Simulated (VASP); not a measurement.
# ZnPt (P4/mmm) in VASP: single point with PBEsol

Aim: the single point of ZnPt with PBEsol.

Everything below comes from runs of VASP 6.6.1. Logs are shortened: lines on timing, memory, paths and dates and some standing lists are left out, and cuts for length are marked.

### Step 1. The cell of the first run

Symmetry: P4/mmm, No. 123, tetragonal system. Conventional cell: a = 2.864 Å, b = 2.864 Å, c = 3.510 Å, α = 90.00°, β = 90.00°, γ = 90.00°. Zn (site symmetry 4/mmm) has 8 Pt at 2.68 Å and 6 Zn at 2.86 to 3.51 Å within 3.6 Å. Within 3.6 Å of Pt (site symmetry 4/mmm) lie 8 Zn at 2.68 Å and 6 Pt at 2.86 to 3.51 Å.

### Step 2. Single point, PBEsol

INCAR reads:

```
PREC = Accurate
ENCUT = 520
EDIFF = 1E-6
ISMEAR = -1
SIGMA = 0.05
LREAL = False
LASPH = True
NELM = 80
ALGO = Normal
ISIF = 2
LWAVE = False
LCHARG = True
GGA = PS
LELF = True
LVHAR = True
NBANDS = 18
```

KPOINTS reads:

```
regular mesh
0
Gamma
  11 11 9
```

POSCAR reads:

```
ZnPt
1.0
    2.8640000000      0.0000000000      0.0000000000
    0.0000000000      2.8640000000      0.0000000000
    0.0000000000      0.0000000000      3.5100000000
Zn Pt
1 1
Direct
    0.5000000000      0.5000000000      0.5000000000
    0.0000000000      0.0000000000      0.0000000000
```

Potentials or basis: VASP PAW PBE potentials, release 64 (Zn, Pt).

Command:

```
> cat potpaw_PBE.64/Zn/POTCAR potpaw_PBE.64/Pt/POTCAR > POTCAR
> mpirun -np 1 vasp_std > vasp.out
```

OUTCAR:

```text
PREC = Accurate
   ENCUT = 520
   EDIFF = 1E-6
   ISMEAR = -1
   LREAL = False
   LASPH = True
   NELM = 80
   ISIF = 2
   GGA = PS

 ion  position               nearest neighbor table
   1  0.500  0.500  0.500-   2 2.68   2 2.68   2 2.68   2 2.68   2 2.68   2 2.68   2 2.68   2 2.68

   2  0.000  0.000  0.000-   1 2.68   1 2.68   1 2.68   1 2.68   1 2.68   1 2.68   1 2.68   1 2.68

  LATTYP: Found a simple tetragonal cell.
 ALAT       =     2.8640000000
 C/A-ratio  =     1.2255586592

  Lattice vectors:

 A1 = (   2.8640000000,   0.0000000000,   0.0000000000)
 A2 = (   0.0000000000,   2.8640000000,   0.0000000000)
 A3 = (   0.0000000000,   0.0000000000,   3.5100000000)

Analysis of symmetry for initial positions (statically):
=====================================================================
 Subroutine PRICEL returns:
 Original cell was already a primitive cell.

 Routine SETGRP: Setting up the symmetry group for a
 simple tetragonal supercell.

 Subroutine GETGRP returns: Found 16 space group operations
 (whereof 16 operations were pure point group operations)
 out of a pool of 16 trial point group operations.

The static configuration has the point symmetry D_4h.

Analysis of symmetry for dynamics (positions and initial velocities):
=====================================================================
 Subroutine PRICEL returns:
 Original cell was already a primitive cell.

 Routine SETGRP: Setting up the symmetry group for a
 simple tetragonal supercell.

 Subroutine GETGRP returns: Found 16 space group operations
 (whereof 16 operations were pure point group operations)
 out of a pool of 16 trial point group operations.

The dynamic configuration has the point symmetry D_4h.

 Subroutine INISYM returns: Found 16 space group operations
 (whereof 16 operations are pure point group operations),
 and found     1 'primitive' translations

----------------------------------------------------------------------------------------

                                     Primitive cell

  volume of cell :      28.7908

  direct lattice vectors                    reciprocal lattice vectors
     2.864000000  0.000000000  0.000000000     0.349162011  0.000000000  0.000000000
     0.000000000  2.864000000  0.000000000     0.000000000  0.349162011  0.000000000
     0.000000000  0.000000000  3.510000000     0.000000000  0.000000000  0.284900285

  length of vectors
     2.864000000  2.864000000  3.510000000     0.349162011  0.349162011  0.284900285

  position of ions in fractional coordinates (direct lattice)
     0.500000000  0.500000000  0.500000000
     0.000000000  0.000000000  0.000000000

  ion indices of the primitive-cell ions
   primitive index   ion index
                 1           1
                 2           2

----------------------------------------------------------------------------------------

 KPOINTS: regular mesh

Automatic generation of k-mesh.
 Grid dimensions read from file:
 generate k-points for:   11   11    9

 Generating k-lattice:

  Cartesian coordinates                     Fractional coordinates (reciprocal lattice)
     0.031742001  0.000000000  0.000000000     0.090909091  0.000000000  0.000000000
     0.000000000  0.031742001  0.000000000     0.000000000  0.090909091  0.000000000
     0.000000000  0.000000000  0.031655587     0.000000000  0.000000000  0.111111111

  Length of vectors
     0.031742001  0.031742001  0.031655587

  Shift w.r.t. Gamma in fractional coordinates (k-lattice)
     0.000000000  0.000000000  0.000000000

 Subroutine IBZKPT returns following result:
 ===========================================

 Found    105 irreducible k-points:

 Following reciprocal coordinates:
            Coordinates               Weight
  0.000000  0.000000  0.000000      1.000000
  0.090909  0.000000  0.000000      4.000000
  0.181818  0.000000  0.000000      4.000000
  0.272727  0.000000  0.000000      4.000000
  0.363636  0.000000  0.000000      4.000000
  0.454545  0.000000  0.000000      4.000000
[... 16 lines left out ...]
  0.090909  0.000000  0.111111      8.000000
  0.181818  0.000000  0.111111      8.000000
 [... further k-points ...]
   k-points           NKPTS =    105   k-points in BZ     NKDIM =    105   number of bands    NBANDS=     18
   number of dos      NEDOS =    301   number of ions     NIONS =      2
   total plane-waves  NPLWV =  16128
   dimension x,y,z NGX =    24 NGY =   24 NGZ =   28
   dimension x,y,z NGXF=    48 NGYF=   48 NGZF=   56
   ions per type =               1   1
   NGX,Y,Z   is equivalent  to a cutoff of  13.93, 13.93, 13.26 a.u.
   NGXF,Y,Z  is equivalent  to a cutoff of  27.86, 27.86, 26.52 a.u.
 SYSTEM =  unknown system
   PREC   = accura    normal or accurate (medium, high low for compatibility)
   ISTART =      0    job   : 0-new  1-cont  2-samecut
   ICHARG =      2    charge: 1-file 2-atom 10-const
   ISPIN  =      1    spin polarized calculation?
   LNONCOLLINEAR =      F non collinear calculations
   LSORBIT =      F    spin-orbit coupling
   LASPH  =      T    aspherical Exc in radial PAW
   ENCUT  =  520.0 eV  38.22 Ry    6.18 a.u.   5.33  5.33  6.53*2*pi/ulx,y,z
   NELM   =     80;   NELMIN=  2; NELMDL= -5     # of ELM steps
   EDIFF  = 0.1E-05   stopping-criterion for ELM
   LREAL  =      F    real-space projection
   EDIFFG = 0.1E-04   stopping-criterion for IOM
   NSW    =      0    number of steps for IOM
   IBRION =     -1    ionic relax: 0-MD 1-quasi-New 2-CG
   NFREE  =      0    steps in history (QN), initial steepest desc. (CG)
   ISIF   =      2    stress and relaxation
   ISYM   =      2    0-nonsym 1-usesym 2-fastsym
   POTIM  = 0.5000    time-step for ionic-motion
   TEBEG  =    0.0;   TEEND  =   0.0 temperature during run
   PSTRESS=    0.0 pullay stress
   NELECT =      22.0000    total number of electrons
   NUPDOWN=      -1.0000    fix difference up-down
   EMIN   =  10.00;   EMAX   =-10.00  energy-range for DOS
   EFERMI =   0.00;   METHOD = LEGACY
   ISMEAR =    -1;   SIGMA  =   0.05  broadening in eV -4-tet -1-fermi 0-gaus
   EFERMI_NEDOS =   21; number of points for ismear=-14 and -15
   IALGO  =     38    algorithm
   IMIX   =      4    mixing-type and parameters
     AMIX     =   0.40;   BMIX     =  1.00
     AMIX_MAG =   1.60;   BMIX_MAG =  1.00
  volume/ion in A,a.u.               =      14.40        97.14
  Fermi-wavevector in a.u.,A,eV,Ry     =   1.496688  2.828331 30.478080  2.240076
  Thomas-Fermi vector in A             =   2.608673
   LORBIT       =      0    0 simple, 1 ext, 2 COOP (PROOUT), +10 PAW based schemes
   GGA     = PS    functional components
   LHFCALC =     F    Hartree Fock is set to
   AEXX    =    0.0000 exact exchange contribution
   IVDW    =     0    specifies the selected vdW correction
   LEPSILON=     F    determine dielectric tensor
   LRPA    =     F    only Hartree local field effects (RPA)
 non-spin polarized calculation
  energy-cutoff  :      520.00
  volume of cell :       28.79
 maximum number of plane-waves:       797
 NGX is ok and might be reduce to    24
   NGX = 11   NGY = 11   NGZ = 13

 number of electron      22.0000007 magnetization

 Free energy of the ion-electron system (eV)
  ---------------------------------------------------
  ext. energy  EPLUGINS =         0.00000000
  ---------------------------------------------------
  free energy    TOTEN  =        -9.66304026 eV

  energy without entropy =       -9.65749367  energy(sigma->0) =       -9.66026696

 E-fermi :   7.1381     XC(G=0): -12.9715

 val. band max:        7.1312681254   @ k =   0.4545   0.4545   0.3333
 cond. band min:       7.1381725915   @ k =   0.4545   0.4545   0.1111
 fundamental gap:      0.0069044662
 Fermi energy:         7.1381430178

 k-point     1 :       0.0000    0.0000    0.0000
  band No.  band energies     occupation
      1      -3.1932      2.00000
      2      -0.4700      2.00000
      3      -0.4184      2.00000
      4       0.3354      2.00000
      5       0.3354      2.00000
      6       0.5642      2.00000
[... 10 lines left out ...]
     17      22.7327      0.00000
     18      24.6395      0.00000

 k-point     2 :       0.0909    0.0000    0.0000
  band No.  band energies     occupation
      1      -3.0114      2.00000
      2      -0.4197      2.00000
      3      -0.3688      2.00000
      4       0.3187      2.00000
      5       0.3499      2.00000
      6       0.5480      2.00000
[... 10 lines left out ...]
     17      23.9125      0.00000
     18      24.7293      0.00000

 k-point     3 :       0.1818    0.0000    0.0000
  band No.  band energies     occupation
      1      -2.4837      2.00000
      2      -0.3138      2.00000
      3      -0.2090      2.00000
      4       0.2754      2.00000
      5       0.3892      2.00000
      6       0.5049      2.00000
[... 10 lines left out ...]
     17      24.4809      0.00000
     18      26.3685      0.00000

 k-point     4 :       0.2727    0.0000    0.0000
  band No.  band energies     occupation
      1      -1.6667      2.00000
      2      -0.1823      2.00000
      3       0.0076      2.00000
      4       0.2218      2.00000
      5       0.4415      2.00000
      6       0.4497      2.00000
[... 10 lines left out ...]
     17      23.0194      0.00000
     18      25.2979      0.00000

 k-point     5 :       0.3636    0.0000    0.0000
  band No.  band energies     occupation
      1      -0.6977      2.00000
      2      -0.0422      2.00000
      3       0.1760      2.00000
      4       0.2219      2.00000
      5       0.4001      2.00000
      6       0.4904      2.00000
[... 10 lines left out ...]
     17      21.0180      0.00000
     18      23.4044      0.00000

 k-point     6 :       0.4545    0.0000    0.0000
  band No.  band energies     occupation
      1      -0.1162      2.00000
      2       0.1507      2.00000
      3       0.1615      2.00000
      4       0.3711      2.00000
      5       0.5199      2.00000
      6       0.5295      2.00000
[... 10 lines left out ...]
     17      21.6346      0.00000
     18      22.0304      0.00000

 k-point     7 :       0.0909    0.0909    0.0000
  band No.  band energies     occupation
      1      -2.8317      2.00000
      2      -0.3648      2.00000
      3      -0.3283      2.00000
      4       0.2911      2.00000
      5       0.3685      2.00000
      6       0.5313      2.00000
[... 10 lines left out ...]
     17      23.8733      0.00000
     18      24.8756      0.00000

 k-point     8 :       0.1818    0.0909    0.0000
  band No.  band energies     occupation
      1      -2.3117      2.00000
      2      -0.2587      2.00000
      3      -0.1819      2.00000
      4       0.2399      2.00000
      5       0.3952      2.00000
      6       0.4892      2.00000
[... 10 lines left out ...]
     17      24.7012      0.00000
     18      26.2347      0.00000
[... 229 lines left out ...]
     17      20.5823      0.00000
     18      20.8358      0.00000

 k-point    20 :       0.4545    0.3636    0.0000
  band No.  band energies     occupation
      1      -0.5293      2.00000
      2      -0.3130      2.00000
      3      -0.2201      2.00000
      4      -0.1727      2.00000
      5       0.6916      2.00000
      6       2.1506      2.00000
[... 10 lines left out ...]
     17      19.9761      0.00000
     18      20.9578      0.00000

 k-point    21 :       0.4545    0.4545    0.0000
  band No.  band energies     occupation
      1      -0.6091      2.00000
      2      -0.4241      2.00000
      3      -0.2858      2.00000
      4      -0.2713      2.00000
      5       0.8124      2.00000
      6       2.1659      2.00000
[... 10 lines left out ...]
     17      19.2391      0.00000
     18      21.9819      0.00000

 k-point    22 :       0.0000    0.0000    0.1111
  band No.  band energies     occupation
      1      -3.0126      2.00000
      2      -0.4268      2.00000
      3      -0.3862      2.00000
      4       0.3472      2.00000
      5       0.3472      2.00000
      6       0.5696      2.00000
[... 10 lines left out ...]
     17      22.6230      0.00000
     18      25.4912      0.00000

 k-point    23 :       0.0909    0.0000    0.1111
  band No.  band energies     occupation
      1      -2.8342      2.00000
      2      -0.3799      2.00000
      3      -0.3364      2.00000
      4       0.3300      2.00000
      5       0.3561      2.00000
      6       0.5539      2.00000
[... 10 lines left out ...]
     17      23.5853      0.00000
     18      25.5661      0.00000

 k-point    24 :       0.1818    0.0000    0.1111
  band No.  band energies     occupation
      1      -2.3201      2.00000
      2      -0.2895      2.00000
      3      -0.1714      2.00000
      4       0.2893      2.00000
      5       0.3775      2.00000
      6       0.5148      2.00000
[... 10 lines left out ...]
     17      24.1737      0.00000
     18      25.4124      0.00000

 [... further k-points ...]

------------------------ aborting loop because EDIFF is reached ----------------------------------------

  FORCE on cell =-STRESS in cart. coord.  units (eV):
  Direction    XX          YY          ZZ          XY          YZ          ZX
  --------------------------------------------------------------------------------------
  -------------------------------------------------------------------------------------
  Total       -1.0063626     -1.0063626     -0.9790774      0.0000000      0.0000000      0.0000000
  in kB      -56.0030812    -56.0030812    -54.4846853      0.0000000      0.0000000      0.0000000
  external PRESSURE =     -55.4969493 kB  Pullay stress =       0.0000000 kB

 VOLUME and BASIS-vectors are now :
 -----------------------------------------------------------------------------
  energy-cutoff  :      520.00
  volume of cell :       28.79
      direct lattice vectors                 reciprocal lattice vectors
     2.864000000  0.000000000  0.000000000     0.349162011  0.000000000  0.000000000
     0.000000000  2.864000000  0.000000000     0.000000000  0.349162011  0.000000000
     0.000000000  0.000000000  3.510000000     0.000000000  0.000000000  0.284900285

 POSITION                                       TOTAL-FORCE (eV/Angst)
 -----------------------------------------------------------------------------------
      1.43200      1.43200      1.75500         0.000000      0.000000      0.000000
      0.00000      0.00000      0.00000         0.000000      0.000000      0.000000
 -----------------------------------------------------------------------------------
    total drift:                                0.000000      0.000000     -0.000000

  FREE ENERGIE OF THE ION-ELECTRON SYSTEM (eV)
  ---------------------------------------------------
  free  energy   TOTEN  =        -9.6630402590 eV

  energy  without entropy=       -9.6574936661  energy(sigma->0) =       -9.66026696
```

Wall time 20 s (1 thread of Intel Xeon Platinum 8488C (Sapphire Rapids), shared host); peak memory 0.19 GiB.

Results:

```yaml
Free_energy: -9.6630 eV
Pressure: -5.5 GPa
Band_gap_on_the_k_mesh: zero (bands 11 and 12 overlap by 4.21 eV)
```

Stress tensor (GPa, compression positive):
```
-5.60  0.00  0.00
 0.00 -5.60  0.00
 0.00  0.00 -5.45
```

Levels at points of the mesh, in eV from the Fermi level:
| k point | band 7 | band 8 | band 9 | band 10 | band 11 | band 12 | band 13 | band 14 | band 15 | band 16 |
| --- | --- | --- | --- | --- | --- | --- | --- | --- | --- | --- |
| (0.00, 0.00, 0.00) | -4.50 | -3.89 | -1.43 | -1.43 | -0.86 | 2.49 | 8.43 | 8.43 | 8.93 | 15.20 |

Caveat: the cell stands under tension; the PAW data sets were made with another functional, which shifts forces and pressure a little; spin-orbit coupling is left out, which moves the levels of the heavy elements.
